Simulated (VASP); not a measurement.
**BaCuSe2: structure and properties in VASP**

Aim: relax BaCuSe2, then compute properties on the relaxed cell. The steps: rough relaxation of the start cell, relaxing cell and atoms (PBE + D3), density, ELF and potential (PBE + D3), band structure (PBE + D3), total and projected DOS (PBE + D3), volume scan with PBE + D3, fit for PBE + D3 and a single point (PBE + D3) with a changed input. The cell is invented: it takes the structure of a Materials Project entry for BaCuS2 (space group 119 there), with some of its atoms replaced by other elements, volume scaled by an estimate. It may not be a known or stable phase.

Main program and level: VASP 6.6.1; PBE with D3, no spin polarisation; plane waves and PAW (Ba_sv, Se, Cu); invented cell.

Most raw output is cut from this account.

The structure was built from a prototype and need not be the compound's stable phase.

### Step 1. Starting point

Before any relaxation, the start is as follows. The structure is tetragonal, space group I-4m2 (No. 119). The conventional cell has a = 4.093 Å, b = 4.093 Å, c = 11.284 Å, α = 90.00°, β = 90.00°, γ = 90.00°. Nearest to Ba lie 10 Se at 3.33 to 4.00 Å and 4 Cu at 3.49 Å. Nearest to Se lie 2 Cu at 2.36 Å and 5 Ba at 3.33 to 4.00 Å. Nearest to Cu lie 4 Se at 2.36 Å. It derives from BaCuS2. It takes the structure of a Materials Project entry for BaCuS2 (space group 119 there), with some of its atoms replaced by other elements, volume scaled by an estimate. Farther neighbours and most contacts between anions are not listed.

### Step 2. Rough relaxation of the start cell

The start is only an estimate, so a cheap relaxation brings it near a minimum before any careful run. PBE, the usual starting point, adds the gradient of the density. A dispersion term adds the long-range attraction that semilocal functionals lack. D3 makes the C6 coefficients depend on coordination; zero damping switches the term off at short range.

INCAR reads:

```
SYSTEM = BaCuSe2
PREC = Normal
ENCUT = 400
EDIFF = 1E-05
NELM = 60
ISMEAR = -1
SIGMA = 0.05
LREAL = .FALSE.
ALGO = Fast
GGA = PE
IVDW = 11
NBANDS = 22
LORBIT = 11
LWAVE = .FALSE.
LCHARG = .FALSE.
KPAR = 2
IBRION = 2
NSW = 40
ISIF = 3
EDIFFG = -0.04
```

POSCAR reads:

```
BaCuSe2
1.0
   -2.0463660000      2.0463660000      5.6419480000
    2.0463660000     -2.0463660000      5.6419480000
    2.0463660000      2.0463660000     -5.6419480000
Ba Se Cu
1 2 1
Direct
    0.0000000000      0.0000000000      0.0000000000
    0.6455160000      0.6455160000      0.0000000000
    0.3544840000      0.3544840000      0.0000000000
    0.7500000000      0.2500000000      0.5000000000
```

KPOINTS reads:

```
Automatic mesh
0
Gamma
6 6 6
0 0 0
```

The projector-augmented-wave data sets are Ba_sv, Se and Cu (PBE family, release 64).

Command:

```sh
> mpirun -np 2 vasp_std
```

Run time: 95 s. Hardware: 2 MPI ranks of AMD EPYC 7R43, shared host; peak memory 0.39 GiB.

This run has no spin polarisation, although Cu can carry a moment. Its electron count is odd, so without a moment it is a metal by construction. The k-mesh is coarse for a metal. LASPH is off, so gradient terms of the non-spherical density inside the spheres are left out; for open d or f shells this can shift gaps and moments. Harder data sets than Ba_sv exist (the GW ones), and pressures, volumes and forces can shift noticeably with them. This relaxation is a rough one on cheap settings, only to bring the start near its minimum. The run keeps the 8 symmetry operations of its start, so it cannot find a distortion of lower symmetry.

The steps of the relaxation:

```csv
step,energy less that of the first step (eV),largest force (eV/Å),pressure (GPa),volume (Å³)
1,0.0000,0.3209,3.68,94.51
2,-0.0580,0.0820,-1.12,102.13
3,-0.0646,0.1343,-0.08,100.13
4,-0.0661,0.0921,-0.23,100.03
5,-0.0672,0.0357,0.11,99.72
```

```csv
"conventional cell, symmetrised",before,after,change
a (Å),4.093,4.169,+1.9 %
b (Å),4.093,4.169,+1.9 %
c (Å),11.284,11.476,+1.7 %
volume (Å³/atom),23.63,24.93,+5.5 %
```

The atoms that moved most (Å, as changes of fractional coordinates times the final cell):

```csv
atom,dx,dy,dz,length
Se2,0.000,0.000,-0.037,0.037
Se3,0.000,0.000,0.037,0.037
```

Final coordinates:

```cif
data_structure
_symmetry_space_group_name_H-M 'P 1'
_symmetry_Int_Tables_number 1
_cell_length_a 6.4508
_cell_length_b 6.4508
_cell_length_c 6.4508
_cell_angle_alpha 142.295
_cell_angle_beta 142.295
_cell_angle_gamma 54.384
_cell_volume 99.72
loop_
_atom_site_label
_atom_site_type_symbol
_atom_site_fract_x
_atom_site_fract_y
_atom_site_fract_z
_atom_site_occupancy
Ba1 Ba 0.00000 0.00000 0.00000 1
Se2 Se 0.64230 0.64230 0.00000 1
Se3 Se 0.35770 0.35770 0.00000 1
Cu4 Cu 0.75000 0.25000 0.50000 1
```

This step gave:

```yaml
electrons: 33
bands: 22
irreducible_k_points: 30
symmetry_operations: 8
free_energy_toten: -17.59 eV
energy_at_zero_smearing: -17.57 eV
fermi_energy: 3.398 eV
pressure: 0.1075 GPa
metallic_judged_on_the_points_sampled: yes
scf_cycles_over_all_ionic_steps: 57
```

It ends with a largest force of 0.036 eV/Å and a pressure of 0.11 GPa.

### Step 3. Relaxing cell and atoms (PBE + D3)

Properties are meant for the cell that this level of theory prefers, so cell and atoms are relaxed first (ISIF = 3) until forces and stress are small; EDIFFG sets the threshold.

INCAR reads:

```
SYSTEM = BaCuSe2
PREC = Accurate
ENCUT = 400
EDIFF = 1E-06
NELM = 100
ISMEAR = -1
SIGMA = 0.05
LREAL = .FALSE.
ALGO = Normal
GGA = PE
IVDW = 11
NBANDS = 22
LORBIT = 11
LWAVE = .FALSE.
LCHARG = .FALSE.
KPAR = 2
IBRION = 2
NSW = 60
ISIF = 3
EDIFFG = -0.01
```

POSCAR reads:

```
BaCuSe2
1.0
   -2.0844476799      2.0844476799      5.7378797049
    2.0844476799     -2.0844476799      5.7378797049
    2.0844476799      2.0844476799     -5.7378797049
Ba Se Cu
1 2 1
Direct
    0.0000000000      0.0000000000      0.0000000000
    0.6422989016      0.6422989016      0.0000000000
    0.3577010984      0.3577010984      0.0000000000
    0.7500000000      0.2500000000      0.5000000000
```

KPOINTS reads:

```
Automatic mesh
0
Gamma
8 8 8
0 0 0
```

Command:

```sh
> mpirun -np 2 vasp_std
```

Elapsed: 6.2 min, on 2 MPI ranks; peak memory 0.66 GiB; 12 min of CPU time.

Relaxation path:

```csv
step,energy less that of the first step (eV),largest force (eV/Å),pressure (GPa),volume (Å³)
1,0.0000,0.0270,0.03,99.72
2,-0.0002,0.0187,0.02,99.79
3,-0.0006,0.0065,-0.13,99.98
4,-0.0007,0.0148,-0.04,99.77
5,-0.0007,0.0194,0.02,99.65
6,-0.0007,0.0181,0.00,99.68
7,-0.0007,0.0130,0.03,99.67
8,-0.0008,0.0007,0.06,99.63
```

```csv
"conventional cell, symmetrised",before,after,change
a (Å),4.169,4.185,+0.4 %
b (Å),4.169,4.185,+0.4 %
c (Å),11.476,11.379,-0.8 %
volume (Å³/atom),24.93,24.91,-0.1 %
```

Final coordinates:

```xyz
4
Lattice="-2.0923 2.0923 5.6896 2.0923 -2.0923 5.6896 2.0923 2.0923 -5.6896" Properties=species:S:1:pos:R:3 pbc="T T T"
Ba    0.0000    0.0000    0.0000
Se    0.0000    0.0000    7.3124
Se    0.0000    0.0000    4.0669
Cu    0.0000    2.0923    2.8448
```

This step gave:

```yaml
irreducible_k_points: 59
free_energy_toten: -17.60 eV
energy_at_zero_smearing: -17.58 eV
fermi_energy: 3.429 eV
pressure: 0.05718 GPa
scf_cycles_over_all_ionic_steps: 56
```

It ends with a largest force of 0.001 eV/Å and a pressure of 0.06 GPa.

### Step 4. Density, ELF and potential (PBE + D3)

The relaxed cell gets a fresh self-consistent run, on a basis set for its own volume, to fix the density and to check the remaining stress.

INCAR: that of step 3 with these lines changed.

```diff
@@ -14,7 +14,5 @@
 LWAVE = .FALSE.
-LCHARG = .FALSE.
-KPAR = 2
-IBRION = 2
-NSW = 60
-ISIF = 3
-EDIFFG = -0.01
+LCHARG = .TRUE.
+ISIF = 2
+LELF = .TRUE.
+LVHAR = .TRUE.
```

POSCAR reads:

```
BaCuSe2
1.0
   -2.0923426358      2.0923426358      5.6896393880
    2.0923426358     -2.0923426358      5.6896393880
    2.0923426358      2.0923426358     -5.6896393880
Ba Se Cu
1 2 1
Direct
    0.0000000000      0.0000000000      0.0000000000
    0.6426053901      0.6426053901      0.0000000000
    0.3573946099      0.3573946099      0.0000000000
    0.7500000000      0.2500000000      0.5000000000
```

KPOINTS is that of step 3.

Command:

```sh
> mpirun -np 2 vasp_std
```

Elapsed: 1.7 min, on 2 MPI ranks; peak memory 0.4 GiB.

Numbers from this step:

```yaml
scf_cycles: 15
pressure: 0.02885 GPa
```

Valence electrons inside each PAW sphere by angular momentum. Sphere charges, by row:

```csv
atom,s (e),p (e),d (e),tot (e)
Ba1,2.008,5.606,0.307,7.921
Se2,1.452,2.356,0.03,3.838
Se3,1.452,2.356,0.03,3.838
Cu4,0.398,0.366,9.187,9.951
```

ELF in the ac plane of the conventional cell at fractional y = 0.000, with atoms of Ba and Se and Cu within 0.2 Å of it. It is the smooth field of the valence electrons, not physical close to the nuclei.

Ten even steps from '0' (0.01) to '9' (0.89), each cell a mean:
```
78995100027998
99852000003799
65310111110245
00011221211000
11122111122211
65421000012356
88742100013688
78974211125897
57986321247986
88986311247898
87753100024678
33221000001233
55442100013455
89986310257898
78998510379998
58998510379996
88986300147898
87752000013678
43210000000134
00000000000000
11000000000011
87520000001467
99973000015899
58996100038997
```
Columns run along a (4.2 Å), rows up along c (11.4 Å), edges of the conventional cell, whose origin can differ from the input's. Atoms in or near the plane, at fractional coordinates: Ba at (0.00, 0.00), Se at (0.00, 0.64), Se at (0.00, 0.36), Cu at (0.50, 0.75).

Electrostatic potential energy in the ac plane of the conventional cell at fractional y = 0.000, with atoms of Ba and Se and Cu within 0.2 Å of it. With pseudopotentials it is smooth inside the atoms' cores, unlike the true potential.

Ten even steps from '0' (-47 eV) to '9' (5 eV), each cell a mean:
```
34567899987653
56778999988766
78889999999887
99999988899999
99998533478999
99986200037999
56886300147876
10378755688610
51168999998402
01489999998720
67899999999987
99999999999999
99999999999999
45899999999874
10379999998611
40179999998402
12589999999731
78999999999988
99999999999999
99999999999999
88999999999998
77789999998877
55678999987765
23567899987643
```
Columns run along a (4.2 Å; values clipped at the 3rd and 97th percentile), rows up along c (11.4 Å), edges of the conventional cell, whose origin can differ from the input's. Atoms in or near the plane, at fractional coordinates: Ba at (0.00, 0.00), Se at (0.00, 0.64), Se at (0.00, 0.36), Cu at (0.50, 0.75).

Valence density in the ac plane of the conventional cell at fractional y = 0.000, with atoms of Ba and Se and Cu within 0.2 Å of it. It is the smooth field of the valence electrons, not physical close to the nuclei.

Ten steps, logarithmic in the rise over the least value, from '_' (0 e/Å³) to '@' (14 e/Å³), each cell a mean:
```
==++++==::..........--==++==
====--::............::--====
::::::..................::::
..........::::::::..........
........::==****++--::......
::::::::==##@@@@%%++--::::::
----------**%%@@%%++--------
--====------======------==--
__--==--::::::::::::--====::
--==----::..........::--====
----::::..............::----
::........................::
::::::..................::::
------::............::::----
--====--::..........::--==--
__--==--::..........::====::
--==--::......__....::----==
--::::......______....::::--
..........__________........
........____......____......
............................
----::................::::--
++++==--::..........::--==++
--==++==::..........--==++==
```
Columns run along a (4.2 Å), rows up along c (11.4 Å), edges of the conventional cell, whose origin can differ from the input's. Atoms in or near the plane, at fractional coordinates: Ba at (0.00, 0.00), Se at (0.00, 0.64), Se at (0.00, 0.36), Cu at (0.50, 0.75).

In this run the pressure is 0.03 GPa, small enough to go on; single stress components reach 0.03 GPa.

### Step 5. Band structure (PBE + D3)

The mesh alone shows little of the dispersion and can miss band extrema, so KPOINTS_OPT adds a path through the symmetry points after the self-consistent cycle.

INCAR reads:

```
SYSTEM = BaCuSe2
PREC = Accurate
ENCUT = 400
EDIFF = 1E-06
NELM = 100
ISMEAR = -1
SIGMA = 0.05
LREAL = .FALSE.
ALGO = Normal
GGA = PE
IVDW = 11
NBANDS = 30
LORBIT = 11
LWAVE = .FALSE.
LCHARG = .FALSE.
KPAR = 2
```

POSCAR is that of step 4.

KPOINTS is that of step 4.

KPOINTS_OPT reads:

```
Line mode
16
Line-mode
Reciprocal
  0.00000000   0.00000000   0.00000000 GAMMA
  0.00000000   0.00000000   0.50000000 X

  0.00000000   0.00000000   0.50000000 X
 -0.06761859   0.06761859   0.50000000 Y

 -0.06761859   0.06761859   0.50000000 Y
 -0.28380930   0.28380930   0.28380930 S

 -0.28380930   0.28380930   0.28380930 S
  0.00000000   0.00000000   0.00000000 GAMMA

  0.00000000   0.00000000   0.00000000 GAMMA
  0.50000000   0.50000000  -0.50000000 Z

  0.50000000   0.50000000  -0.50000000 Z
  0.28380930   0.71619070  -0.28380930 S1

  0.28380930   0.71619070  -0.28380930 S1
  0.00000000   0.50000000   0.00000000 N

  0.00000000   0.50000000   0.00000000 N
  0.25000000   0.25000000   0.25000000 P

  0.25000000   0.25000000   0.25000000 P
  0.50000000   0.50000000  -0.06761859 Y1

  0.50000000   0.50000000  -0.06761859 Y1
  0.50000000   0.50000000  -0.50000000 Z

  0.00000000   0.00000000   0.50000000 X
  0.25000000   0.25000000   0.25000000 P
```

Command:

```sh
> mpirun -np 2 vasp_std
```

Run time: 5.3 min. Hardware: 2 MPI ranks; peak memory 0.73 GiB; 10 min of CPU time.

Spin-orbit coupling is off here; it can split and shift levels that hold much weight on Ba by tenths of an eV or more.

Numbers from this step:

- SCF cycles: 17
- bands: 30
- pressure: 0.03596 GPa

Electronic bands along the path, in eV, zero at the Fermi level; # counts the bands kept in this run:

```csv
point,#8,#9,#10,#11,#12,#13,#14,#15
Γ,-1.89,-0.02,-0.02,1.00,1.23,2.37,4.75,5.10
0.53 of the way,-1.89,-1.15,-0.97,0.53,3.22,3.68,4.12,4.91
X,-1.91,-1.38,-1.35,-0.92,3.35,5.00,6.01,6.29
0.47 of the way,-1.90,-1.38,-1.38,-0.91,3.38,5.00,5.96,6.24
Y,-1.84,-1.45,-1.38,-0.90,3.49,4.98,5.83,6.07
0.47 of the way,-1.68,-1.41,-1.08,-0.42,3.14,4.25,4.48,5.12
S,-1.25,-1.24,-0.23,0.14,2.30,2.61,4.00,4.69
0.47 of the way,-1.40,-1.18,-0.64,0.59,2.50,3.73,4.50,5.10
Γ,-1.89,-0.02,-0.02,1.00,1.23,2.37,4.75,5.10
0.47 of the way,-1.82,0.03,0.03,0.16,1.16,3.20,3.71,5.11
Z,-1.59,-1.03,0.09,0.09,1.26,2.22,4.83,4.98
0.47 of the way,-1.56,-0.81,-0.09,0.08,1.92,3.06,3.16,4.34
S1,-1.25,-1.24,-0.23,0.14,2.30,2.61,4.00,4.69
0.47 of the way,-1.19,-1.18,-0.35,0.03,2.29,2.94,3.98,4.92
N,-1.13,-1.06,-0.43,-0.14,2.26,3.33,3.94,5.13
0.53 of the way,-1.76,-1.43,-1.17,-0.41,3.82,4.26,4.59,5.18
P,-1.79,-1.52,-1.31,-1.11,4.26,4.91,4.99,5.94
0.47 of the way,-1.84,-1.48,-1.35,-0.98,3.74,4.98,5.56,5.98
Y1,-1.84,-1.45,-1.38,-0.90,3.49,4.98,5.83,6.07
0.53 of the way,-1.44,-1.03,-0.77,-0.06,2.82,2.84,3.89,4.68
Z,-1.59,-1.03,0.09,0.09,1.26,2.22,4.83,4.98
jump to X,-1.91,-1.38,-1.35,-0.92,3.35,5.00,6.01,6.29
0.47 of the way,-1.87,-1.44,-1.32,-1.00,3.64,4.99,5.71,5.97
P,-1.79,-1.52,-1.31,-1.11,4.26,4.91,4.99,5.94
```

Of the projections kept (Ba, Se, Cu), the largest for each band there, as a share of the weight inside these atoms' spheres; weight between the spheres isn't counted:

```csv
point,#8,#9,#10,#11,#12,#13,#14,#15
Γ,Se 0.59,Se 0.58,Se 0.58,Se 0.57,Ba 0.59,Cu 0.42,Cu 0.35,Ba 0.93
X,Cu 0.62,Cu 0.75,Se 0.64,Se 0.88,Ba 0.61,Ba 0.40,Ba 0.69,Ba 0.65
Y,Cu 0.64,Se 0.61,Cu 0.72,Se 0.80,Ba 0.62,Ba 0.42,Ba 0.75,Ba 0.76
S,Cu 0.56,Cu 0.49,Se 0.61,Se 0.65,Ba 0.53,Ba 0.60,Ba 0.76,Ba 0.55
Γ,Se 0.59,Se 0.58,Se 0.58,Se 0.57,Ba 0.59,Cu 0.42,Cu 0.35,Ba 0.93
Z,Cu 0.61,Cu 0.67,Se 0.52,Se 0.52,Ba 0.67,Ba 0.52,Ba 0.55,Se 0.42
```

There is no gap at this level.

### Step 6. Total and projected DOS (PBE + D3)

Here the states are counted by energy and projected on the atoms. The mesh is finer than in the run before.

INCAR: that of step 5 with these lines changed.

```diff
@@ -5,3 +5,3 @@
 NELM = 100
-ISMEAR = -1
+ISMEAR = -5
 SIGMA = 0.05
@@ -16 +16,2 @@
 KPAR = 2
+NEDOS = 2001
```

POSCAR is that of step 5.

KPOINTS reads:

```
Automatic mesh
0
Gamma
11 11 11
0 0 0
```

Command:

```sh
> mpirun -np 2 vasp_std
```

Wall time 7.3 min (2 MPI ranks); peak memory 0.86 GiB.

With tetrahedra the forces and stress of a metal are not exact derivatives of the energy.

This step gave:

- irreducible k-points: 126
- free energy (TOTEN): -17.58 eV
- Fermi energy: 3.411 eV
- pressure: 0.007492 GPa
- DOS at the Fermi level, one point of the energy grid: 2.807 states/eV/cell

The density of states has structure finer than the step of the table below, so its rows give means over 0.5 eV, whole bins alone (the curve runs from -12.0 to 5.62 eV). Peaks (eV: height): total -11.88: 13.5, -3.67: 25.2, -3.52: 20.6, -2.72: 15.3; Cu d -3.67: 9.22, -3.52: 9.40, -2.72: 11.1, -2.46: 10.6; Se p -3.67: 6.73, -3.52: 5.03, -3.20: 1.94, -1.11: 1.54; Ba d -3.67: 0.358, 3.57: 0.945, 5.01: 1.63, 5.38: 2.34; Ba p -11.84: 3.13, -11.55: 2.76.

States under -12.0 eV and over 5.6 eV are left out. Density of states against energy, zero at the Fermi level; means over each step; values in states/eV/cell:

```csv
energy (eV),total,Cu d,Se p,Ba d,Ba p,Se s
-11.5,3.20,0.0259,0.00521,0.00291,1.22,1.44
-11.0,0,0,0,0,0,0
-10.5,0,0,0,0,0,0
-10.0,0,0,0,0,0,0
-9.5,0,0,0,0,0,0
-9.0,0,0,0,0,0,0
-8.5,0,0,0,0,0,0
-8.0,0,0,0,0,0,0
-7.5,0,0,0,0,0,0
-7.0,0,0,0,0,0,0
-6.5,0,0,0,0,0,0
-6.0,0,0,0,0,0,0
-5.5,0,0,0,0,0,0
-5.0,0.708,0.0210,0.211,0.0132,0.0123,0.00344
-4.5,2.58,0.179,0.785,0.0299,0.0400,0.0294
-4.0,1.05,0.254,0.301,0.00933,0.00951,0.00735
-3.5,8.71,3.53,2.23,0.0899,0.0834,0.00568
-3.0,3.97,2.01,0.730,0.0281,0.0447,0.0169
-2.5,8.69,6.54,0.671,0.0464,0.0317,0.0291
-2.0,4.26,2.32,0.673,0.0545,0.0310,0.0346
-1.5,4.40,1.65,1.09,0.105,0.0522,0.0195
-1.0,4.02,1.24,1.20,0.111,0.0502,0.0265
-0.5,3.08,0.728,1.11,0.0808,0.0197,0.0220
0.0,2.57,0.570,1.01,0.0592,0.0109,0.0113
0.5,0.799,0.161,0.349,0.0171,0.00254,0.00594
1.0,0.146,0.0315,0.0638,0.00365,9.2e-4,0.00111
1.5,0.239,0.0109,0.0114,0.0749,4.1e-4,8.1e-4
2.0,0.384,0.0156,0.0230,0.120,0.00166,0.00285
2.5,1.35,0.0428,0.0802,0.375,0.0106,0.0443
3.0,1.79,0.0499,0.103,0.502,0.0112,0.0643
3.5,2.68,0.0662,0.167,0.777,0.0181,0.107
4.0,2.48,0.0602,0.150,0.806,0.0161,0.0633
4.5,3.50,0.0701,0.199,1.05,0.0299,0.0754
5.0,4.07,0.0730,0.283,1.41,0.0351,0.0825
```

The finer mesh and the other smearing move the Fermi level by -0.02 eV from the 8×8×8 run, a small shift, which tests the Fermi level alone. Of the states within 0.3 eV of the Fermi level, the largest shares in the PAW spheres are Se p 39 % and Cu d 22 %. The rest lies in smaller channels or between the spheres.

### Step 7. Volume scan with PBE + D3

An equation of state needs energies on both sides of the minimum, all on one mesh and cutoff.

INCAR reads:

```
SYSTEM = BaCuSe2
PREC = Accurate
ENCUT = 400
EDIFF = 1E-06
NELM = 100
ISMEAR = -1
SIGMA = 0.05
LREAL = .FALSE.
ALGO = Normal
GGA = PE
IVDW = 11
NBANDS = 22
LORBIT = 11
LWAVE = .FALSE.
LCHARG = .FALSE.
KPAR = 2
ISIF = 2
```

POSCAR reads:

```
BaCuSe2
1.0
   -2.0496297807      2.0496297807      5.5734917081
    2.0496297807     -2.0496297807      5.5734917081
    2.0496297807      2.0496297807     -5.5734917081
Ba Se Cu
1 2 1
Direct
    0.0000000000      0.0000000000      0.0000000000
    0.6426053901      0.6426053901      0.0000000000
    0.3573946099      0.3573946099      0.0000000000
    0.7500000000      0.2500000000      0.5000000000
```

KPOINTS reads:

```
Automatic mesh
0
Gamma
8 8 8
0 0 0
```

Command:

```sh
> mpirun -np 2 vasp_std
```

Run time: 2.4 min. Hardware: 2 MPI ranks; peak memory 0.58 GiB; 4.7 min of CPU time.

The scan keeps the cell's shape and the fractional positions fixed.

Numbers from this step:

| Quantity | Value |
| --- | --- |
| SCF cycles | 16 |
| bands | 22 |
| irreducible k-points | 59 |
| free energy (TOTEN) | -17.52 eV |
| energy at zero smearing | -17.51 eV |
| Fermi energy | 3.943 eV |
| pressure | 4.031 GPa |

Force by atom:

```csv
atom,x (eV/Å),y (eV/Å),z (eV/Å),size
Ba1,0.0000,0.0000,0.0000,0.0000
Se2,0.0000,0.0000,-0.0690,0.0690
Se3,0.0000,0.0000,0.0690,0.0690
Cu4,0.0000,0.0000,0.0000,0.0000
```

The pressure here is 4.03 GPa.

### Step 8. Volume scan with PBE + D3 (run 2)

INCAR is that of step 7.

POSCAR reads:

```
BaCuSe2
1.0
   -2.0640642688      2.0640642688      5.6127429429
    2.0640642688     -2.0640642688      5.6127429429
    2.0640642688      2.0640642688     -5.6127429429
Ba Se Cu
1 2 1
Direct
    0.0000000000      0.0000000000      0.0000000000
    0.6426053901      0.6426053901      0.0000000000
    0.3573946099      0.3573946099      0.0000000000
    0.7500000000      0.2500000000      0.5000000000
```

KPOINTS is that of step 7.

Command:

```sh
> mpirun -np 2 vasp_std
```

The job ended after 2 min (2 MPI ranks; peak memory 0.56 GiB; 3.9 min of CPU time).

Numbers from this step:

```
SCF cycles              : 15
free energy (TOTEN)     : -17.56 eV
energy at zero smearing : -17.55 eV
Fermi energy            : 3.764 eV
pressure                : 2.553 GPa
```

The pressure falls from 4.03 to 2.55 GPa.

The run ends at a pressure of 2.55 GPa, with forces up to 0.044 eV/Å.

### Step 9. Volume scan with PBE + D3 (run 3)

INCAR is that of step 8.

POSCAR reads:

```
BaCuSe2
1.0
   -2.0782996447      2.0782996447      5.6514527382
    2.0782996447     -2.0782996447      5.6514527382
    2.0782996447      2.0782996447     -5.6514527382
Ba Se Cu
1 2 1
Direct
    0.0000000000      0.0000000000      0.0000000000
    0.6426053901      0.6426053901      0.0000000000
    0.3573946099      0.3573946099      0.0000000000
    0.7500000000      0.2500000000      0.5000000000
```

KPOINTS is that of step 8.

Command:

```sh
> mpirun -np 2 vasp_std
```

Wall time 1.8 min (2 MPI ranks); peak memory 0.57 GiB.

The pressure falls from 2.55 to 1.22 GPa.

The run ends at a pressure of 1.22 GPa, with forces up to 0.020 eV/Å.

[end of part 1 of 2]

[Lines on the potential files, build, host, timing and source positions are cut from VASP's logs without a mark.]

[Logs are printed without paths, hosts, clocks, repeated set-up lines and the standing remarks that a program may print on its own settings, such as how far it seeks lower states.]

[Hosts, paths, dates, database ids (printed as entryN), source tags and the programs' standing remarks are cut or masked in the printed files.]

[A measured line is paired with the nearest computed mode of its activity, which favours agreement.]

[In band tables of VASP the shares of atoms and orbitals are scaled to a sum of 1 inside the atoms' spheres.]
